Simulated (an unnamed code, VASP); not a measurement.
# Cross-check of NiO between VASP and the unnamed code

One calculation is typed for both programs; each brings its own data sets and cutoff. How far apart do they land?

Calculated with the unnamed code; plane waves, with VASP 6.6.1 beside it; single point at r2SCAN.

## Step 1: Starting point

The cell holds 54 atoms: 27 Ni and 27 O. Cell: a = 8.850 Å, b = 8.850 Å, c = 8.850 Å, α = 60.0°, β = 60.0°, γ = 60.0°. It derives from NiO, repeated 3×3×3. Nearest the centre at fractional (0.000, 0.000, 0.000): Ni1 at 0.00 Å, O36 at 2.09 Å, O46 at 2.09 Å, O52 at 2.09 Å, O34 at 2.09 Å, O30 at 2.09 Å, O48 at 2.09 Å, Ni20 at 2.95 Å.

## Step 2: VASP: single point, r2SCAN

With cell and atoms fixed, the geometry can't cause a difference; cores, projectors, grids and the points listed under the comparison can.

Lines of VASP's logs that name or quote its potential files are left out.

The input, INCAR:

```
SYSTEM = NiO
PREC = Accurate
ENCUT = 400
EDIFF = 1E-05
NELM = 100
ISMEAR = 0
SIGMA = 0.05
LREAL = Auto
ALGO = Normal
METAGGA = R2SCAN
LASPH = .TRUE.
NBANDS = 256
ISPIN = 2
MAGMOM = 1 1 1 1 1 1 1 1 1 1 1 1 1 1 1 1 1 1 1 1 1 1 1 1 1 1 1 0 0 0 0 0 0 0 0 0 0 0 0 0 0 0 0 0 0 0 0 0 0 0 0 0 0 0
LMAXMIX = 4
LWAVE = .FALSE.
LCHARG = .FALSE.
NCORE = 8
ICORELEVEL = 1
```

The input, POSCAR:

```
NiO
1.0
    0.0000000000      6.2577049242      6.2577049242
    6.2577049242      0.0000000000      6.2577049242
    6.2577049242      6.2577049242      0.0000000000
Ni Ni O
1 26 27
Direct
    0.0000000000      0.0000000000      0.0000000000
    0.0000000000      0.0000000000      0.3333333333
    0.0000000000      0.0000000000      0.6666666667
    0.0000000000      0.3333333333      0.0000000000
    0.0000000000      0.3333333333      0.3333333333
    0.0000000000      0.3333333333      0.6666666667
    0.0000000000      0.6666666667      0.0000000000
    0.0000000000      0.6666666667      0.3333333333
    0.0000000000      0.6666666667      0.6666666667
    0.3333333333      0.0000000000      0.0000000000
    0.3333333333      0.0000000000      0.3333333333
    0.3333333333      0.0000000000      0.6666666667
    0.3333333333      0.3333333333      0.0000000000
    0.3333333333      0.3333333333      0.3333333333
    0.3333333333      0.3333333333      0.6666666667
    0.3333333333      0.6666666667      0.0000000000
    0.3333333333      0.6666666667      0.3333333333
    0.3333333333      0.6666666667      0.6666666667
    0.6666666667      0.0000000000      0.0000000000
    0.6666666667      0.0000000000      0.3333333333
    0.6666666667      0.0000000000      0.6666666667
    0.6666666667      0.3333333333      0.0000000000
    0.6666666667      0.3333333333      0.3333333333
    0.6666666667      0.3333333333      0.6666666667
    0.6666666667      0.6666666667      0.0000000000
    0.6666666667      0.6666666667      0.3333333333
    0.6666666667      0.6666666667      0.6666666667
    0.1666666667      0.1666666667      0.1666666667
    0.1666666667      0.1666666667      0.5000000000
    0.1666666667      0.1666666667      0.8333333333
    0.1666666667      0.5000000000      0.1666666667
    0.1666666667      0.5000000000      0.5000000000
    0.1666666667      0.5000000000      0.8333333333
    0.1666666667      0.8333333333      0.1666666667
    0.1666666667      0.8333333333      0.5000000000
    0.1666666667      0.8333333333      0.8333333333
    0.5000000000      0.1666666667      0.1666666667
    0.5000000000      0.1666666667      0.5000000000
    0.5000000000      0.1666666667      0.8333333333
    0.5000000000      0.5000000000      0.1666666667
    0.5000000000      0.5000000000      0.5000000000
    0.5000000000      0.5000000000      0.8333333333
    0.5000000000      0.8333333333      0.1666666667
    0.5000000000      0.8333333333      0.5000000000
    0.5000000000      0.8333333333      0.8333333333
    0.8333333333      0.1666666667      0.1666666667
    0.8333333333      0.1666666667      0.5000000000
    0.8333333333      0.1666666667      0.8333333333
    0.8333333333      0.5000000000      0.1666666667
    0.8333333333      0.5000000000      0.5000000000
    0.8333333333      0.5000000000      0.8333333333
    0.8333333333      0.8333333333      0.1666666667
    0.8333333333      0.8333333333      0.5000000000
    0.8333333333      0.8333333333      0.8333333333
```

The input, KPOINTS:

```
Automatic mesh
0
Gamma
2 2 2
0 0 0
```

Potentials, in the order of the species: Ni, Ni and O (PBE family, release 64).

Run with:

```console
$ mpirun -np 8 vasp_std
```

Numbers of over 12 decimals in the logs are rounded to 6 here.

The log of the run:

```text
[banner, memory and clock lines left out]
running    8 mpi-ranks, on    1 nodes
[...]
|                                                                             |
|           W    W    AA    RRRRR   N    N  II  N    N   GGGG   !!!           |
|           W    W   A  A   R    R  NN   N  II  NN   N  G    G  !!!           |
|           W    W  A    A  R    R  N N  N  II  N N  N  G       !!!           |
|           W WW W  AAAAAA  RRRRR   N  N N  II  N  N N  G  GGG   !            |
|           WW  WW  A    A  R   R   N   NN  II  N   NN  G    G                |
|           W    W  A    A  R    R  N    N  II  N    N   GGGG   !!!           |
|                                                                             |
|     For optimal performance we recommend to set                             |
|       NCORE = 2 up to number-of-cores-per-socket                            |
|     NCORE specifies how many cores store one orbital (NPAR=cpu/NCORE).      |
|     This setting can greatly improve the performance of VASP for DFT.       |
[...]
|                                                                             |
|     You enforced a specific xc type in the INCAR file but a different       |
|     [... a line on the potential file left out ...]
|     I HOPE YOU KNOW WHAT YOU ARE DOING!                                     |
|                                                                             |

 LDA part: xc-table for (None), standard interpolation
 POSCAR, INCAR and KPOINTS ok, starting setup
[...]
entering main loop
       N       E                     dE             d eps       ncg     rms          rms(c)
DAV:   1     0.486365973009E+04    0.48637E+04   -0.16050E+05  3072   0.192E+03
DAV:   2     0.518534935420E+03   -0.43451E+04   -0.41101E+04  3072   0.541E+02
DAV:   3    -0.517817694287E+03   -0.10364E+04   -0.95009E+03  3344   0.257E+02
DAV:   4    -0.664771277999E+03   -0.14695E+03   -0.13555E+03  3400   0.947E+01
[...]
DAV:  16    -0.543518747756E+03   -0.20469E-04   -0.11645E-04  3064   0.482E-02    0.312E-02
DAV:  17    -0.543518735560E+03    0.12196E-04   -0.19015E-05  1968   0.221E-02    0.164E-02
DAV:  18    -0.543518741625E+03   -0.60656E-05   -0.73003E-06  1680   0.129E-02
   1 F= -.54351874E+03 E0= -.54351874E+03  d E =-.292069E-11  mag=    53.9986
```

Hardware: 8 MPI ranks of Intel Xeon Platinum 8488C (Sapphire Rapids), shared host.

From OUTCAR (step 2):

```text
  Total       -8.9509536     -8.9509536     -8.9509536     -0.0000000      0.0000000      0.0000000
  in kB      -29.2620433    -29.2620433    -29.2620433     -0.0000000      0.0000000      0.0000000
  external PRESSURE =     -29.2620433 kB  Pullay stress =       0.0000000 kB

 POSITION                                       TOTAL-FORCE (eV/Angst)
 -----------------------------------------------------------------------------------
      0.00000      0.00000      0.00000        -0.000000     -0.000000      0.000000
      2.08590      2.08590      0.00000         0.000006      0.000006      0.000000
      4.17180      4.17180      0.00000        -0.000006     -0.000006      0.000000
      2.08590      0.00000      2.08590         0.000006     -0.000000      0.000006
      4.17180      2.08590      2.08590        -0.000005      0.000005      0.000005
      6.25770      4.17180      2.08590        -0.000000     -0.000006      0.000006
      4.17180      0.00000      4.17180        -0.000006     -0.000000     -0.000006
      6.25770      2.08590      4.17180        -0.000000      0.000006     -0.000006
      8.34361      4.17180      4.17180         0.000005     -0.000005     -0.000005
      0.00000      2.08590      2.08590        -0.000000      0.000006      0.000006
      2.08590      4.17180      2.08590         0.000005     -0.000005      0.000005
      4.17180      6.25770      2.08590        -0.000006     -0.000000      0.000006
      2.08590      2.08590      4.17180         0.000005      0.000005     -0.000005
      4.17180      4.17180      4.17180        -0.000005     -0.000005     -0.000005
[...]
-----------------------------------------------------------------------------------
    total drift:                                0.000000     -0.000000      0.000000

  FREE ENERGIE OF THE ION-ELECTRON SYSTEM (eV)
  ---------------------------------------------------
  free  energy   TOTEN  =      -543.5187416254 eV

  energy  without entropy=     -543.5187416254  energy(sigma->0) =     -543.51874163

[... 2 further parts left out ...]
[key lines of the parts left out:]
E-fermi :   7.8142
```

The magnetic state follows from one typed start and may not be the lowest. The gap is read on the k-mesh alone, so it is an upper bound where the band edges lie off the mesh. The PAW data sets were made with PBE, which is usual practice but a small mismatch for other functionals.

(Part 1 of 2 ends here.)

[Lines on the potential files, build, host, timing and source positions are cut from VASP's logs without a mark.]

[Logs are printed without paths, hosts, clocks, repeated set-up lines and the standing remarks that a program may print on its own settings, such as how far it seeks lower states.]

[Hosts, paths, dates, database ids (printed as entryN), source tags and the programs' standing remarks are cut or masked in the printed files.]
